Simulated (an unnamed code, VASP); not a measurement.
## LaSiIr: VASP beside the unnamed code

Aim: how closely do two programs agree when they are given the same cell, functional and k mesh? The cell is taken from a series of runs on this material, whose earlier steps may have relaxed, scaled, displaced or heated it; both programs get it as it stands.

Calculated with the unnamed code; plane waves, with VASP 6.6.1 beside it; PBE with D3(BJ) and BLYP with D3(BJ).

## Step 1: The structure

The structure is cubic, space group P2_13 (No. 198). Conventional cell: a = 6.363 Å, b = 6.363 Å, c = 6.363 Å, α = 90.00°, β = 90.00°, γ = 90.00°. La has 4 Ir at 3.15 to 3.20 Å and 7 Si at 3.23 to 3.61 Å nearest. Nearest to Si lie 3 Ir at 2.31 Å and 7 La at 3.23 to 3.61 Å. Nearest to Ir lie 3 Si at 2.31 Å and 4 La at 3.15 to 3.20 Å. Farther neighbours are not listed.

Coordinates:

```
La Si Ir
1.0
     6.36300    0.00000    0.00000
     0.00000    6.36300    0.00000
     0.00000    0.00000    6.36300
La Si Ir
4 4 4
Direct
  0.13250 0.13250 0.13250
  0.36750 0.86750 0.63250
  0.63250 0.36750 0.86750
  0.86750 0.63250 0.36750
  0.83900 0.83900 0.83900
  0.66100 0.16100 0.33900
  0.33900 0.66100 0.16100
  0.16100 0.33900 0.66100
  0.42300 0.42300 0.42300
  0.07700 0.57700 0.92300
  0.92300 0.07700 0.57700
  0.57700 0.92300 0.07700
```

## Step 2: VASP: relaxation of cell and atoms, PBE with D3(BJ)

The relaxed volume is the usual yardstick between codes: in a stiff, nearly cubic crystal its relative difference is about their pressure difference at one cell divided by the bulk modulus.

Lines of VASP's logs that name or quote its potential files are left out.

The input, INCAR:

```
SYSTEM = LaSiIr
PREC = Accurate
ENCUT = 500
EDIFF = 1E-07
NELM = 200
ISMEAR = 0
SIGMA = 0.1
LREAL = .FALSE.
ALGO = Normal
GGA = PE
IVDW = 12
NBANDS = 60
LASPH = .TRUE.
LORBIT = 11
LWAVE = .FALSE.
LCHARG = .FALSE.
ISIF = 3
IBRION = 2
NSW = 80
EDIFFG = -0.005
GGA_COMPAT = .FALSE.
NELMIN = 4
LMAXMIX = 6
KPAR = 2
```

The input, POSCAR:

```
LaSiIr
1.0
    6.3630000000      0.0000000000      0.0000000000
    0.0000000000      6.3630000000      0.0000000000
    0.0000000000      0.0000000000      6.3630000000
La Si Ir
4 4 4
Direct
    0.1325000786      0.1325000786      0.1325000786
    0.3674999214      0.8675000786      0.6324999214
    0.6324999214      0.3674999214      0.8675000786
    0.8675000786      0.6324999214      0.3674999214
    0.8390000000      0.8390000000      0.8390000000
    0.6610000000      0.1610000000      0.3390000000
    0.3390000000      0.6610000000      0.1610000000
    0.1610000000      0.3390000000      0.6610000000
    0.4230000000      0.4230000000      0.4230000000
    0.0770000000      0.5770000000      0.9230000000
    0.9230000000      0.0770000000      0.5770000000
    0.5770000000      0.9230000000      0.0770000000
```

The input, KPOINTS:

```
Automatic mesh
0
Gamma
6 6 6
0 0 0
```

PAW data sets: La, Si and Ir (PBE family, release 64).

On the command line:

```bash
> mpirun -np 2 vasp_std
```

Numbers of over 12 decimals in the logs are rounded to 6 here.

Output:

```text
[banner, memory and clock lines left out]
running    2 mpi-ranks, on    1 nodes
 distrk:  each k-point on    1 cores,    2 groups
 distr:  one band on    1 cores,    1 groups

 POSCAR found type information on POSCAR LaSiIr
 POSCAR found :  3 types and      12 ions
 LDA part: xc-table for (Slater+PW92), standard interpolation
 POSCAR, INCAR and KPOINTS ok, starting setup
 FFT: planning ... GRIDC
 FFT: planning ... GRID_SOFT
 FFT: planning ... GRID
 WAVECAR not read
 entering main loop
       N       E                     dE             d eps       ncg     rms          rms(c)
DAV:   1     0.102728352419E+04    0.10273E+04   -0.33659E+04  2880   0.213E+03
DAV:   2     0.225785858375E+03   -0.80150E+03   -0.75427E+03  3504   0.411E+02
DAV:   3    -0.127003391521E+02   -0.23849E+03   -0.22906E+03  4312   0.235E+02
DAV:   4    -0.784083832778E+02   -0.65708E+02   -0.61528E+02  5268   0.986E+01
DAV:   5    -0.896763176321E+02   -0.11268E+02   -0.10636E+02  5712   0.515E+01    0.249E+01
DAV:   6    -0.892068759492E+02    0.46944E+00   -0.34652E+01  5736   0.294E+01    0.672E+00
DAV:   7    -0.886143090345E+02    0.59257E+00   -0.92455E+00  5592   0.177E+01    0.668E+00
DAV:   8    -0.884908986406E+02    0.12341E+00   -0.11947E+00  5616   0.708E+00    0.134E+00
DAV:   9    -0.884783829580E+02    0.12516E-01   -0.32937E-01  5592   0.368E+00    0.607E-01
DAV:  10    -0.884767201338E+02    0.16628E-02   -0.36940E-02  5136   0.118E+00    0.255E-01
DAV:  11    -0.884771496303E+02   -0.42950E-03   -0.65780E-03  5688   0.515E-01    0.121E-01
DAV:  12    -0.884772762631E+02   -0.12663E-03   -0.89222E-04  5712   0.186E-01    0.193E-02
DAV:  13    -0.884772936838E+02   -0.17421E-04   -0.18069E-04  5600   0.702E-02    0.134E-02
DAV:  14    -0.884772977510E+02   -0.40672E-05   -0.39407E-05  5568   0.378E-02    0.573E-03
DAV:  15    -0.884772994315E+02   -0.16805E-05   -0.85034E-06  5704   0.176E-02    0.172E-03
DAV:  16    -0.884772995157E+02   -0.84179E-07   -0.19860E-06  3040   0.790E-03    0.893E-04
DAV:  17    -0.884772996849E+02   -0.16918E-06   -0.59359E-07  2896   0.564E-03    0.305E-04
DAV:  18    -0.884772997487E+02   -0.63832E-07   -0.19159E-07  2744   0.306E-03
   1 F= -.94223595E+02 E0= -.94212373E+02  d E =-.942236E+02
[... from here on, the cycles between the ionic steps are left out ...]
   2 F= -.94235960E+02 E0= -.94224850E+02  d E =-.123644E-01
   3 F= -.94237127E+02 E0= -.94226057E+02  d E =-.135318E-01
  16 F= -.94259189E+02 E0= -.94248291E+02  d E =-.128740E-03
  17 F= -.94259201E+02 E0= -.94248301E+02  d E =-.141008E-03
  18 F= -.94259207E+02 E0= -.94248308E+02  d E =-.146364E-03
  19 F= -.94259250E+02 E0= -.94248351E+02  d E =-.438321E-04
  20 F= -.94259329E+02 E0= -.94248427E+02  d E =-.122406E-03
  21 F= -.94259332E+02 E0= -.94248429E+02  d E =-.125462E-03
  22 F= -.94259339E+02 E0= -.94248437E+02  d E =-.701537E-05
  23 F= -.94259357E+02 E0= -.94248457E+02  d E =-.245310E-04
 curvature:  -1.07 expect dE=-0.110E-04 dE for cont linesearch -0.856E-05
 ZBRENT: increasing intervall
 opt :   3.4468  next Energy=   -94.259372 (dE=-0.399E-04)
 bond charge predicted
       N       E                     dE             d eps       ncg     rms          rms(c)
DAV:   1    -0.885098206155E+02    0.11324E-02   -0.15141E-02  3108   0.377E-01    0.465E-02
DAV:   2    -0.885099020426E+02   -0.81427E-04   -0.12677E-03  5712   0.247E-01    0.272E-02
DAV:   3    -0.885098921221E+02    0.99204E-05   -0.62304E-05  5344   0.475E-02    0.139E-02
DAV:   4    -0.885098894956E+02    0.26266E-05   -0.12198E-05  5256   0.192E-02    0.599E-03
DAV:   5    -0.885098897585E+02   -0.26290E-06   -0.21629E-06  5140   0.809E-03    0.425E-03
DAV:   6    -0.885098900243E+02   -0.26587E-06   -0.96599E-07  4024   0.650E-03    0.648E-04
DAV:   7    -0.885098901748E+02   -0.15049E-06   -0.10823E-07  2176   0.388E-03    0.321E-04
DAV:   8    -0.885098902777E+02   -0.10291E-06   -0.63410E-08  1780   0.303E-03    0.149E-04
DAV:   9    -0.885098903075E+02   -0.29756E-07   -0.39601E-08  1716   0.224E-03
  24 F= -.94259371E+02 E0= -.94248476E+02  d E =-.385073E-04
 curvature:  -1.92 expect dE=-0.253E-04 dE for cont linesearch -0.948E-08
 trial: gam= 0.57663 g(F)=  0.279E-05 g(S)=  0.104E-04 ort = 0.349E-06 (trialstep = 0.965E+00)
 search vector abs. value=  0.218E-04
 reached required accuracy - stopping structural energy minimisation
```

OUTCAR, selected parts (step 2):

```text
ion  position               nearest neighbor table
   1  0.133  0.133  0.133-  10 3.15  12 3.15  11 3.15   9 3.20   5 3.23   7 3.28   8 3.28   6 3.28

  LATTYP: Found a simple cubic cell.
 ALAT       =     6.3630000000

 Subroutine GETGRP returns: Found 12 space group operations
 (whereof  3 operations were pure point group operations)

The static configuration has the point symmetry C_3 .
 The point group associated with its full space group is T   .

 Found     24 irreducible k-points:

   k-points           NKPTS =     24   k-points in BZ     NKDIM =     24   number of bands    NBANDS=     60

   dimension x,y,z NGX =    48 NGY =   48 NGZ =   48
   dimension x,y,z NGXF=    96 NGYF=   96 NGZF=   96

   ENCUT  =  500.0 eV  36.75 Ry    6.06 a.u.  11.60 11.60 11.60*2*pi/ulx,y,z

   NELECT =      96.0000    total number of electrons

 k-points in reciprocal lattice and weights: Automatic mesh
   0.00000000  0.00000000  0.00000000       0.005
   0.16666667  0.00000000  0.00000000       0.028
   0.33333333  0.00000000  0.00000000       0.028
   0.50000000  0.00000000  0.00000000       0.014
   0.16666667  0.16666667  0.00000000       0.056
   0.33333333  0.16666667  0.00000000       0.056
  -0.16666667  0.33333333  0.00000000       0.056
   0.50000000  0.16666667  0.00000000       0.028
  -0.16666667  0.50000000  0.00000000       0.028
[...]
0.50000000  0.50000000  0.33333333       0.028
   0.50000000  0.50000000  0.50000000       0.005

 Edisp (eV)   -5.74840

 average (electrostatic) potential at core
       1 -95.3282       2 -95.3282       3 -95.3282       4 -95.3282       5 -80.2656
       6 -80.2656       7 -80.2656       8 -80.2656       9 -49.3452      10 -49.3451
      11 -49.3452      12 -49.3451

 E-fermi :   8.5514

 k-point     1 :       0.0000    0.0000    0.0000
  band No.  band energies     occupation
    ...
     45       8.1378      2.00000
     46       8.1378      2.00000
     47       8.1378      2.00000
     48       8.3898      1.97765
     49       8.3898      1.97765
     50       9.5010      0.00000
     51       9.5010      0.00000
     52       9.5010      0.00000
     53       9.6665      0.00000
     54       9.6665      0.00000
    ...

 k-point     2 :       0.1667    0.0000    0.0000
  band No.  band energies     occupation
    ...
     45       7.8979      2.00000
     46       8.0289      2.00000
     47       8.0898      2.00000
     48       8.1736      2.00000
     49       8.4309      1.91139
     50       9.3264      0.00000
     51       9.5108      0.00000
     52       9.5491      0.00000
     53       9.5614      0.00000
     54       9.7944      0.00000
    ...

 k-point     3 :       0.3333    0.0000    0.0000
  band No.  band energies     occupation
    ...
     45       7.7422      2.00000
     46       7.7656      2.00000
     47       7.9446      2.00000
     48       8.1347      2.00000
     49       8.5518      0.99446
     50       9.1760      0.00000
     51       9.3664      0.00000
     52       9.4773      0.00000
     53       9.5098      0.00000
     54       9.7323      0.00000
    ...

 Edisp (eV)   -5.74948

  Total       0.02934     0.02934     0.02934     0.00000     0.00000     0.00000
  in kB       0.18247     0.18247     0.18247     0.00000     0.00000     0.00000
  external pressure =        0.18 kB  Pullay stress =        0.00 kB

  energy-cutoff  :      500.00
  volume of cell :      257.66
      direct lattice vectors                 reciprocal lattice vectors
     6.363270318 -0.000000000 -0.000000000     0.157151897 -0.000000000 -0.000000000
     0.000000000  6.363270318 -0.000000000     0.000000000  0.157151897 -0.000000000
     0.000000000  0.000000000  6.363270318     0.000000000  0.000000000  0.157151897

 POSITION                                       TOTAL-FORCE (eV/Angst)
 -----------------------------------------------------------------------------------
      0.84493      0.84493      0.84493        -0.000967     -0.000967     -0.000967
      2.33671      5.51834      4.02656         0.000967      0.000967     -0.000967
      4.02656      2.33671      5.51834        -0.000967      0.000967      0.000967
      5.51834      4.02656      2.33671         0.000967     -0.000967      0.000967
      5.34182      5.34182      5.34182        -0.001911     -0.001911     -0.001911
      4.20309      1.02145      2.16018         0.001911      0.001911     -0.001911
      2.16018      4.20309      1.02145        -0.001911      0.001911      0.001911
      1.02145      2.16018      4.20309         0.001911     -0.001911      0.001911
      2.72698      2.72698      2.72698        -0.000472     -0.000472     -0.000472
      0.45465      3.63629      5.90862         0.000472      0.000472     -0.000472
      5.90862      0.45465      3.63629        -0.000472      0.000472      0.000472
      3.63629      5.90862      0.45465         0.000472     -0.000472      0.000472
 -----------------------------------------------------------------------------------
    total drift:                                0.000224      0.000858      0.002072

  FREE ENERGIE OF THE ION-ELECTRON SYSTEM (eV)
  ---------------------------------------------------
  free  energy   TOTEN  =       -94.2593705006 eV

  energy  without entropy=      -94.2375806089  energy(sigma->0) =      -94.24847555

 reached required accuracy - stopping structural energy minimisation

 total charge
# of ion       s       p       d       f       tot
--------------------------------------------------
    1        2.032   5.637   0.714   0.152   8.535
    2        2.032   5.637   0.714   0.152   8.535
    3        2.032   5.637   0.714   0.152   8.535
    4        2.032   5.637   0.714   0.152   8.535
    5        0.769   0.910   0.000   0.000   1.679
    6        0.769   0.910   0.000   0.000   1.679
    7        0.769   0.910   0.000   0.000   1.679
    8        0.769   0.910   0.000   0.000   1.679
    9        0.782   0.572   7.265   0.000   8.620
   10        0.782   0.572   7.265   0.000   8.620
   11        0.782   0.572   7.265   0.000   8.620
   12        0.782   0.572   7.265   0.000   8.620
--------------------------------------------------
tot         14.332  28.476  31.918   0.608  75.334

[... 3 further parts left out ...]
```

CONTCAR:

```
LaSiIr
   1.00000000000000
     6.3632703181612760   -0.0000000000000000   -0.0000000000000000
     0.0000000000000000    6.3632703181612760   -0.0000000000000000
     0.0000000000000000    0.0000000000000000    6.3632703181612760
  La              Si              Ir
     4     4     4
Direct
     0.1327818814339917    0.1327818814339917    0.1327818814339917
     0.3672181185660084    0.8672182757660144    0.6327817242339856
     0.6327817242339856    0.3672181185660084    0.8672182757660144
     0.8672182757660144    0.6327817242339856    0.3672181185660084
     0.8394766907336954    0.8394766907336954    0.8394766907336954
     0.6605233092663046    0.1605233092663048    0.3394766907336952
     0.3394766907336952    0.6605233092663046    0.1605233092663048
     0.1605233092663048    0.3394766907336952    0.6605233092663046
     0.4285505416980131    0.4285505416980131    0.4285505416980131
     0.0714494583019870    0.5714494583019871    0.9285505416980129
     0.9285505416980129    0.0714494583019870    0.5714494583019871
     0.5714494583019871    0.9285505416980129    0.0714494583019870
```

Dispersion corrections of this kind ignore metallic screening and tend to overbind metals. The run keeps the 12 symmetry operations of its start, so it cannot find a distortion of lower symmetry.

(Part 1 of 3 ends here.)

[Lines on the potential files, build, host, timing and source positions are cut from VASP's logs without a mark.]

[Logs are printed without paths, hosts, clocks, repeated set-up lines and the standing remarks that a program may print on its own settings, such as how far it seeks lower states.]

[Hosts, paths, dates, database ids (printed as entryN), source tags and the programs' standing remarks are cut or masked in the printed files.]

[VASP runs that did not converge can be left out without a line of their own.]
